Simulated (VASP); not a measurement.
# Sr2Fe2S2OF2: what each functional gives, and what it costs, part 6 of 6

How does the gap of Sr2Fe2S2OF2 depend on the functional? The start is a cell from a database of measured crystal structures.

VASP 6.6.1, plane waves and PAW; the level of theory is named at each step.

Still holding for the runs below: The magnetic state follows from one typed start and may not be the lowest. The k-mesh is coarse for a metal.

So far. Step 7 (Bands with LAK, k 4×4×4): Spin up: The path shows an indirect gap of 3.57 eV (valence top at X, conduction bottom at Z). The least direct gap is 4.15 eV. Step 8 (Starting orbitals for the hybrid): The run ends at a pressure of -4.00 GPa, with forces up to 0.38 eV/Å.

## (10) Bands with PBEsol + SOC (continued)

Level of this step: PBEsol, spin-orbit coupling, spin-polarised from a ferromagnetic start; plane waves and PAW (Sr_sv, Fe, S, O, F) (VASP).

OUTCAR, selected parts (step 10):

```text
  Total       -3.7795758     -3.7786820     -2.3672857      0.0073312      0.0105232      0.0106645
  in kB      -41.2284170    -41.2186668    -25.8228564      0.0799698      0.1147889      0.1163310
  external PRESSURE =     -36.0899801 kB  Pullay stress =       0.0000000 kB

 POSITION                                       TOTAL-FORCE (eV/Angst)
 -----------------------------------------------------------------------------------
      0.00000     -4.04000     -5.92134         0.000505      0.000546     -0.034737
     -2.02000     -2.02000     -3.07766        -0.000576     -0.000561      0.034521
     -2.02000      0.00000      0.00000        -0.000112      0.000070     -0.000092
      0.00000     -2.02000      0.00000        -0.000049      0.000084     -0.000044
     -2.02000     -2.02000     -7.31061         0.002516      0.001945     -0.311546
      0.00000     -4.04000     -1.68839        -0.002189     -0.002053      0.312144
     -2.02000     -2.02000      0.00000        -0.000030     -0.000023     -0.000099
      0.00000     -2.02000     -4.49950         0.000049     -0.000064     -0.000072
     -2.02000     -4.04000     -4.49950        -0.000112      0.000056     -0.000074
 -----------------------------------------------------------------------------------
    total drift:                                0.000292      0.000048      0.000847

  FREE ENERGIE OF THE ION-ELECTRON SYSTEM (eV)
  ---------------------------------------------------
  free  energy   TOTEN  =       -58.0204305559 eV

  energy  without entropy=      -58.0195571308  energy(sigma->0) =      -58.01999384

 magnetization (x)
# of ion       s       p       d       tot
------------------------------------------
    1        0.001   0.001   0.004   0.006
    2        0.001   0.001   0.004   0.006
    3        0.014   0.009   1.956   1.978
    4        0.014   0.009   1.970   1.993
    5        0.010   0.098   0.000   0.108
    6        0.010   0.097   0.000   0.108
    7        0.013   0.149   0.000   0.162
    8        0.000   0.002   0.000   0.003
    9        0.000   0.002   0.000   0.003
--------------------------------------------------
tot          0.062   0.370   3.934   4.367

 magnetization (y)
# of ion       s       p       d       tot
------------------------------------------
    1        0.001   0.001   0.004   0.006
    2        0.001   0.001   0.004   0.006
    3        0.014   0.009   1.973   1.996
    4        0.014   0.009   1.958   1.981
    5        0.010   0.097   0.000   0.108
    6        0.010   0.098   0.000   0.108
    7        0.013   0.149   0.000   0.162
    8        0.000   0.002   0.000   0.003
    9        0.000   0.002   0.000   0.003
--------------------------------------------------
tot          0.062   0.371   3.939   4.372

 magnetization (z)
# of ion       s       p       d       tot
------------------------------------------
    1        0.001   0.001   0.004   0.006
    2        0.001   0.001   0.004   0.006
    3        0.014   0.009   1.960   1.983
    4        0.014   0.009   1.960   1.983
    5        0.010   0.098   0.000   0.108
    6        0.010   0.097   0.000   0.108
    7        0.013   0.149   0.000   0.161
    8        0.000   0.002   0.000   0.003
    9        0.000   0.002   0.000   0.003
--------------------------------------------------
tot          0.062   0.370   3.929   4.361

[... 1 part as in an earlier step ...]

[... 2 further parts left out ...]
[key lines of the parts left out:]
E-fermi :   4.1698
```

At this level the cell is under a tension of 3.6 GPa, so at these settings it is away from equilibrium.

Electronic bands along the path, in eV, zero at the Fermi level; # counts the bands kept:

| point | #39 | #40 | #41 | #42 | #43 | #44 | #45 | #46 |
| --- | --- | --- | --- | --- | --- | --- | --- | --- |
| Γ | -1.34 | -0.72 | -0.70 | -0.56 | -0.23 | 0.43 | 0.45 | 0.85 |
| 0.45 of the way | -0.78 | -0.66 | -0.62 | 0.07 | 0.09 | 0.57 | 0.64 | 0.96 |
| X | -0.46 | -0.42 | 0.01 | 0.03 | 0.81 | 0.83 | 1.09 | 1.10 |
| 0.45 of the way | -0.46 | -0.42 | 0.00 | 0.03 | 0.81 | 0.83 | 1.09 | 1.10 |
| Y | -0.46 | -0.42 | 0.00 | 0.02 | 0.81 | 0.83 | 1.08 | 1.09 |
| 0.45 of the way | -0.54 | -0.39 | -0.28 | -0.08 | 0.57 | 0.78 | 0.88 | 0.89 |
| S | -0.86 | -0.30 | -0.23 | -0.07 | 0.00 | 0.21 | 0.87 | 1.10 |
| 0.55 of the way | -0.79 | -0.79 | -0.55 | -0.43 | 0.11 | 0.24 | 0.68 | 1.00 |
| Γ | -1.34 | -0.72 | -0.70 | -0.56 | -0.23 | 0.43 | 0.45 | 0.85 |
| 0.45 of the way | -1.34 | -0.71 | -0.69 | -0.57 | -0.25 | 0.43 | 0.45 | 0.85 |
| Z | -1.34 | -0.70 | -0.68 | -0.59 | -0.27 | 0.43 | 0.45 | 0.85 |
| 0.45 of the way | -0.80 | -0.75 | -0.65 | -0.44 | 0.10 | 0.27 | 0.63 | 1.00 |
| S1 | -0.86 | -0.30 | -0.23 | -0.07 | 0.00 | 0.21 | 0.87 | 1.10 |
| 0.45 of the way | -0.86 | -0.30 | -0.23 | -0.07 | 0.00 | 0.22 | 0.86 | 1.10 |
| N | -0.86 | -0.30 | -0.23 | -0.07 | 0.00 | 0.22 | 0.86 | 1.10 |
| 0.45 of the way | -0.56 | -0.37 | -0.25 | -0.10 | 0.48 | 0.74 | 0.81 | 0.92 |
| P | -0.46 | -0.42 | 0.01 | 0.03 | 0.81 | 0.83 | 1.09 | 1.10 |
| 0.45 of the way | -0.46 | -0.42 | 0.01 | 0.03 | 0.81 | 0.83 | 1.09 | 1.10 |
| Y1 | -0.46 | -0.42 | 0.00 | 0.02 | 0.81 | 0.83 | 1.08 | 1.09 |
| 0.45 of the way | -0.77 | -0.58 | -0.51 | 0.02 | 0.26 | 0.61 | 0.75 | 0.93 |
| Z | -1.34 | -0.70 | -0.68 | -0.59 | -0.27 | 0.43 | 0.45 | 0.85 |
| jump to X | -0.46 | -0.42 | 0.01 | 0.03 | 0.81 | 0.83 | 1.09 | 1.10 |
| 0.45 of the way | -0.46 | -0.42 | 0.01 | 0.03 | 0.81 | 0.83 | 1.09 | 1.10 |
| P | -0.46 | -0.42 | 0.01 | 0.03 | 0.81 | 0.83 | 1.09 | 1.10 |

Of the projections kept (Sr, Fe, S, O, F), the largest for each band there; the rest of the weight can lie on other orbitals:

| point | #39 | #40 | #41 | #42 | #43 | #44 | #45 | #46 |
| --- | --- | --- | --- | --- | --- | --- | --- | --- |
| Γ | Fe 1.00 | Fe 0.50 | Fe 0.49 | Fe 0.93 | Fe 0.98 | Fe 0.97 | Fe 0.97 | Fe 1.00 |
| X | Fe 0.86 | Fe 0.91 | Fe 0.62 | Fe 0.62 | Fe 1.00 | Fe 1.00 | Fe 0.94 | Fe 0.94 |
| Y | Fe 0.88 | Fe 0.92 | Fe 0.62 | Fe 0.62 | Fe 1.00 | Fe 1.00 | Fe 0.94 | Fe 0.94 |
| S | Fe 0.50 | Fe 0.96 | Fe 0.65 | Fe 0.99 | Fe 0.99 | Fe 0.87 | Fe 0.89 | Fe 0.94 |
| Γ | Fe 1.00 | Fe 0.50 | Fe 0.49 | Fe 0.93 | Fe 0.98 | Fe 0.97 | Fe 0.97 | Fe 1.00 |
| Z | Fe 1.00 | Fe 0.50 | Fe 0.49 | Fe 0.91 | Fe 0.98 | Fe 0.97 | Fe 0.97 | Fe 1.00 |

There is no gap at this level.

## (11) The ladder as a table

This step: ladder of functionals on one cell; plane waves and PAW (VASP 6.6.1).

Derived from the runs above.

A gap of 0 means none; cost is the wall time of each run, as given at its step, times its ranks, without the set-up around it; direct gaps are within one spin. Results by level, by row:

| level | gap (eV) | least direct gap (eV) | pressure (GPa) | largest site moment (μB) | cost (core minutes) |
| --- | --- | --- | --- | --- | --- |
| LDA | 0 | - | -8.69 | 3.142 | 25.9 |
| PBEsol | 0 | - | -4.01 | 3.394 | 24.1 |
| r2SCAN | 0 | - | -1.07 | 3.558 | 59.3 |
| TB-mBJ | 0.732 | 0.944 | - | 3.609 | 42.5 |
| SCAN | 0 | - | -1.8 | 3.559 | 64.3 |
| LAK | 0 | - | 1.12 | 3.588 | 62.1 |
| PBEsol + SOC | 0 | - | -3.61 | - | 173 |

## (12) Summary of results

- gap, LDA: none
- gap, PBEsol: none
- gap, r2SCAN: none
- gap, TB-mBJ: 0.732 eV
- gap, SCAN: none
- gap, LAK: none
- gap, PBEsol + SOC: none

For Sr2Fe2S2OF2, without spin-orbit coupling, the functional decides between no gap (LDA) and 0.732 eV (TB-mBJ), while across these levels the cost spans a factor of 2.7. LDA, PBEsol, r2SCAN, SCAN, LAK and PBEsol + SOC give no gap, while the others do. All levels use one geometry, and one mesh but for spin-orbit runs, kept coarse to afford the hybrids, so no gap here is fully converged. Costs come from a shared host. Not obtained: HSE06, because the run hit its time limit. Only ferromagnetic starts were used, while the crystal orders antiferromagnetically, so what depends on the order belongs to another state. These are single-particle gaps of a static lattice, without excitons or temperature. Only one magnetic start, ferromagnetic, was tried.

Measured cost of this study's runs, whether or not they are used above (VASP, Sr2Fe2S2OF2, 9 atoms, cutoff 520 eV), all on 8 MPI ranks of Intel Xeon 6975P-C (Granite Rapids), shared host:

| run | level | k-mesh | wall time |
| --- | --- | --- | --- |
| SCF and bands | LDA, spin-polarised | 4×4×4 | 3.2 min |
| SCF and bands | PBEsol, spin-polarised | 4×4×4 | 3 min |
| SCF and bands | r2SCAN, spin-polarised | 4×4×4 | 7.4 min |
| SCF and bands | TB-mBJ, spin-polarised | 4×4×4 | 5.3 min |
| SCF and bands | SCAN, spin-polarised | 4×4×4 | 8 min |
| SCF and bands | – | 4×4×4 | 7.8 min |
| SCF | PBEsol, spin-polarised | 4×4×4 | 32 s |
| SCF and bands | PBEsol, spin-orbit | 5×5×5 | 22 min |

[Lines on the potential files, build, host, timing and source positions are cut from VASP's logs without a mark.]

[Logs are printed without paths, hosts, clocks, repeated set-up lines and the standing remarks that a program may print on its own settings, such as how far it seeks lower states.]

[Hosts, paths, dates, database ids (printed as entryN), source tags and the programs' standing remarks are cut or masked in the printed files.]

[A measured line is paired with the nearest computed mode of its activity, which favours agreement.]

[In band tables of VASP the shares of atoms and orbitals are scaled to a sum of 1 inside the atoms' spheres.]
